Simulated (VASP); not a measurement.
# Sc3SnB (Pm-3m) in VASP: further runs, part 2 of 3

VASP 6.6.1. Earlier steps stand in the parts before.

## (4) Single point, PBEsol

This run uses another cell than the first one, of 19.49 Å³/atom.

The input, INCAR:

```
SYSTEM = Sc3SnB
PREC     = Accurate       ! precision mode
ENCUT    = 520            ! plane-wave cutoff, eV
EDIFF    = 1E-6           ! SCF threshold, eV
ISMEAR   = 1              ! smearing method
SIGMA    = 0.01           ! smearing width, eV
LREAL    = .FALSE.        ! projectors in reciprocal space
LASPH    = .TRUE.         ! aspherical terms in the spheres
NELM     = 60             ! most SCF steps
ALGO     = Normal         ! electronic algorithm
ISIF     = 2              ! what is computed and relaxed
LWAVE    = .FALSE.        ! write WAVECAR
LCHARG   = .FALSE.        ! write CHGCAR
GGA      = PS             ! functional
NBANDS   = 33             ! bands
```

The input, KPOINTS:

```
Automatic mesh
0
Gamma
  4 4 4
  0.5 0.5 0.5
```

The input, POSCAR:

```
Sc3SnB
1.0
    4.6014901184      0.0000000000      0.0000000000
    0.0000000000      4.6014901184      0.0000000000
    0.0000000000      0.0000000000      4.6014901184
Sc Sn B
3 1 1
Direct
    0.0000000000      0.5000000000      0.5000000000
    0.5000000000      0.0000000000      0.5000000000
    0.5000000000      0.5000000000      0.0000000000
    0.0000000000      0.0000000000      0.0000000000
    0.5000000000      0.5000000000      0.5000000000
```

Potentials or basis: VASP PAW PBE potentials, release 64 (Sc_sv, Sn_d, B).

Launch:

```console
$ cat potpaw_PBE.64/Sc_sv/POTCAR potpaw_PBE.64/Sn_d/POTCAR potpaw_PBE.64/B/POTCAR > POTCAR
$ mpirun -np 1 vasp_std > vasp.out
```

OUTCAR:

```text
SYSTEM = Sc3SnB
   PREC = Accurate
   ENCUT = 520
   EDIFF = 1E-6
   ISMEAR = 1
   LREAL = .FALSE.
   LASPH = .TRUE.
   NELM = 60
   ISIF = 2
   GGA = PS

 ion  position               nearest neighbor table
   1  0.000  0.500  0.500-   5 2.30   5 2.30   4 3.25   2 3.25   3 3.25   4 3.25   2 3.25   4 3.25
                             4 3.25   2 3.25   3 3.25   3 3.25   3 3.25   2 3.25
   2  0.500  0.000  0.500-   5 2.30   5 2.30   4 3.25   1 3.25   3 3.25   4 3.25   1 3.25   3 3.25
                             3 3.25   3 3.25   1 3.25   4 3.25   4 3.25   1 3.25
   3  0.500  0.500  0.000-   5 2.30   5 2.30   4 3.25   1 3.25   1 3.25   2 3.25   2 3.25   2 3.25
                             4 3.25   2 3.25   1 3.25   4 3.25   1 3.25   4 3.25
   4  0.000  0.000  0.000-   1 3.25   2 3.25   3 3.25   1 3.25   2 3.25   1 3.25   3 3.25   1 3.25
                             2 3.25   3 3.25   2 3.25   3 3.25
   5  0.500  0.500  0.500-   1 2.30   2 2.30   3 2.30   3 2.30   2 2.30   1 2.30

  LATTYP: Found a simple cubic cell.
 ALAT       =     4.6014901184

  Lattice vectors:

 A1 = (   4.6014901184,   0.0000000000,   0.0000000000)
 A2 = (   0.0000000000,   4.6014901184,   0.0000000000)
 A3 = (   0.0000000000,   0.0000000000,   4.6014901184)

Analysis of symmetry for initial positions (statically):
=====================================================================
 Subroutine PRICEL returns:
 Original cell was already a primitive cell.

 Routine SETGRP: Setting up the symmetry group for a
 simple cubic supercell.

 Subroutine GETGRP returns: Found 48 space group operations
 (whereof 48 operations were pure point group operations)
 out of a pool of 48 trial point group operations.

The static configuration has the point symmetry O_h .

Analysis of symmetry for dynamics (positions and initial velocities):
=====================================================================
 Subroutine PRICEL returns:
 Original cell was already a primitive cell.

 Routine SETGRP: Setting up the symmetry group for a
 simple cubic supercell.

 Subroutine GETGRP returns: Found 48 space group operations
 (whereof 48 operations were pure point group operations)
 out of a pool of 48 trial point group operations.

The dynamic configuration has the point symmetry O_h .

 Subroutine INISYM returns: Found 48 space group operations
 (whereof 48 operations are pure point group operations),
 and found     1 'primitive' translations

----------------------------------------------------------------------------------------

                                     Primitive cell

  volume of cell :      97.4306

  direct lattice vectors                    reciprocal lattice vectors
     4.601490118  0.000000000  0.000000000     0.217320906  0.000000000  0.000000000
     0.000000000  4.601490118  0.000000000     0.000000000  0.217320906  0.000000000
     0.000000000  0.000000000  4.601490118     0.000000000  0.000000000  0.217320906

  length of vectors
     4.601490118  4.601490118  4.601490118     0.217320906  0.217320906  0.217320906

  position of ions in fractional coordinates (direct lattice)
     0.000000000  0.500000000  0.500000000
     0.500000000  0.000000000  0.500000000
     0.500000000  0.500000000  0.000000000
     0.000000000  0.000000000  0.000000000
     0.500000000  0.500000000  0.500000000
[... 31 lines left out ...]
 ===========================================

 Found      4 irreducible k-points:

 Following reciprocal coordinates:
            Coordinates               Weight
  0.125000  0.125000  0.125000      8.000000
  0.375000  0.125000  0.125000     24.000000
  0.375000  0.375000  0.125000     24.000000
  0.375000  0.375000  0.375000      8.000000
   k-points           NKPTS =      4   k-points in BZ     NKDIM =      4   number of bands    NBANDS=     33
   number of dos      NEDOS =    301   number of ions     NIONS =      5
   total plane-waves  NPLWV =  46656
   dimension x,y,z NGX =    36 NGY =   36 NGZ =   36
   dimension x,y,z NGXF=    72 NGYF=   72 NGZF=   72
   ions per type =               3   1   1
   NGX,Y,Z   is equivalent  to a cutoff of  13.01, 13.01, 13.01 a.u.
   NGXF,Y,Z  is equivalent  to a cutoff of  26.01, 26.01, 26.01 a.u.
 SYSTEM =  Sc3SnB
   PREC   = accura    normal or accurate (medium, high low for compatibility)
   ISTART =      0    job   : 0-new  1-cont  2-samecut
   ICHARG =      2    charge: 1-file 2-atom 10-const
   ISPIN  =      1    spin polarized calculation?
   LNONCOLLINEAR =      F non collinear calculations
   LSORBIT =      F    spin-orbit coupling
   LASPH  =      T    aspherical Exc in radial PAW
   ENCUT  =  520.0 eV  38.22 Ry    6.18 a.u.   8.56  8.56  8.56*2*pi/ulx,y,z
   NELM   =     60;   NELMIN=  2; NELMDL= -5     # of ELM steps
   EDIFF  = 0.1E-05   stopping-criterion for ELM
   LREAL  =      F    real-space projection
   EDIFFG = 0.1E-04   stopping-criterion for IOM
   NSW    =      0    number of steps for IOM
   IBRION =     -1    ionic relax: 0-MD 1-quasi-New 2-CG
   NFREE  =      0    steps in history (QN), initial steepest desc. (CG)
   ISIF   =      2    stress and relaxation
   ISYM   =      2    0-nonsym 1-usesym 2-fastsym
   POTIM  = 0.5000    time-step for ionic-motion
   TEBEG  =    0.0;   TEEND  =   0.0 temperature during run
   PSTRESS=    0.0 pullay stress
   NELECT =      50.0000    total number of electrons
   NUPDOWN=      -1.0000    fix difference up-down
   EMIN   =  10.00;   EMAX   =-10.00  energy-range for DOS
   EFERMI =   0.00;   METHOD = LEGACY
   ISMEAR =     1;   SIGMA  =   0.01  broadening in eV -4-tet -1-fermi 0-gaus
   EFERMI_NEDOS =   21; number of points for ismear=-14 and -15
   IALGO  =     38    algorithm
   IMIX   =      4    mixing-type and parameters
     AMIX     =   0.40;   BMIX     =  1.00
     AMIX_MAG =   1.60;   BMIX_MAG =  1.00
  volume/ion in A,a.u.               =      19.49       131.50
  Fermi-wavevector in a.u.,A,eV,Ry     =   1.310689  2.476843 23.373527  1.717906
  Thomas-Fermi vector in A             =   2.441202
   LORBIT       =      0    0 simple, 1 ext, 2 COOP (PROOUT), +10 PAW based schemes
   GGA     = PS    functional components
   LHFCALC =     F    Hartree Fock is set to
   AEXX    =    0.0000 exact exchange contribution
   IVDW    =     0    specifies the selected vdW correction
   LEPSILON=     F    determine dielectric tensor
   LRPA    =     F    only Hartree local field effects (RPA)
 non-spin polarized calculation
 Methfessel and Paxton  Order N= 1 SIGMA  =   0.01
  energy-cutoff  :      520.00
  volume of cell :       97.43
 maximum number of plane-waves:      2634
 NGX is ok and might be reduce to    36
   NGX = 17   NGY = 17   NGZ = 17

 number of electron      50.0000006 magnetization

 Free energy of the ion-electron system (eV)
  ---------------------------------------------------
  ext. energy  EPLUGINS =         0.00000000
  ---------------------------------------------------
  free energy    TOTEN  =       -34.29265108 eV

  energy without entropy =      -34.29265108  energy(sigma->0) =      -34.29265108

 E-fermi :   5.2983     XC(G=0): -10.6672

 val. band max:        5.1953438670   @ k =   0.1250   0.1250   0.1250
 cond. band min:       5.4922065466   @ k =   0.1250   0.1250   0.1250
 fundamental gap:      0.2968626796
 Fermi energy:         5.2982731055

 k-point     1 :       0.1250    0.1250    0.1250
  band No.  band energies     occupation
      1     -43.5196      2.00000
      2     -43.4620      2.00000
      3     -43.4620      2.00000
      4     -22.4211      2.00000
      5     -22.3916      2.00000
      6     -22.3916      2.00000
[... 133 lines left out ...]
     32       8.2182      0.00000
     33       8.2541      0.00000

------------------------ aborting loop because EDIFF is reached ----------------------------------------

  FORCE on cell =-STRESS in cart. coord.  units (eV):
  Direction    XX          YY          ZZ          XY          YZ          ZX
  --------------------------------------------------------------------------------------
  -------------------------------------------------------------------------------------
  Total        0.0683630      0.0683630      0.0683630      0.0000000      0.0000000      0.0000000
  in kB        1.1241813      1.1241813      1.1241813      0.0000000      0.0000000      0.0000000
  external PRESSURE =       1.1241813 kB  Pullay stress =       0.0000000 kB

 VOLUME and BASIS-vectors are now :
 -----------------------------------------------------------------------------
  energy-cutoff  :      520.00
  volume of cell :       97.43
      direct lattice vectors                 reciprocal lattice vectors
     4.601490118  0.000000000  0.000000000     0.217320906  0.000000000  0.000000000
     0.000000000  4.601490118  0.000000000     0.000000000  0.217320906  0.000000000
     0.000000000  0.000000000  4.601490118     0.000000000  0.000000000  0.217320906

 POSITION                                       TOTAL-FORCE (eV/Angst)
 -----------------------------------------------------------------------------------
      0.00000      2.30075      2.30075         0.000000      0.000000      0.000000
      2.30075      0.00000      2.30075         0.000000      0.000000      0.000000
      2.30075      2.30075      0.00000         0.000000      0.000000      0.000000
      0.00000      0.00000      0.00000         0.000000      0.000000      0.000000
      2.30075      2.30075      2.30075         0.000000      0.000000      0.000000
 -----------------------------------------------------------------------------------
    total drift:                                0.000000      0.000000      0.000000

  FREE ENERGIE OF THE ION-ELECTRON SYSTEM (eV)
  ---------------------------------------------------
  free  energy   TOTEN  =       -34.2926510767 eV

  energy  without entropy=      -34.2926510767  energy(sigma->0) =      -34.29265108
```

It took 24 s on 1 thread of Intel Xeon Platinum 8259CL at 2.50GHz (Skylake/Cascade Lake), shared host; peak memory 0.2 GiB.

Results:

```yaml
Free_energy: -34.2927 eV
Pressure: 0.1 GPa
Band_gap_on_the_k_mesh: 0.30 eV
```

Levels at points of the mesh, in eV from the valence-band top:
| k point | band 22 | band 23 | band 24 | band 25 | band 26 | band 27 | band 28 | band 29 |
| --- | --- | --- | --- | --- | --- | --- | --- | --- |
| (0.12, 0.12, 0.12) | -1.14 | -0.30 | 0.00 | 0.00 | 0.30 | 0.30 | 2.12 | 2.12 |

Caveat: the PAW data sets were made with another functional, which shifts forces and pressure a little; spin-orbit coupling is left out, which moves the levels of the heavy elements; a shifted mesh leaves out Γ, where band edges can lie. A k mesh can miss the band edges.

(Continued in part 3 of 3.)
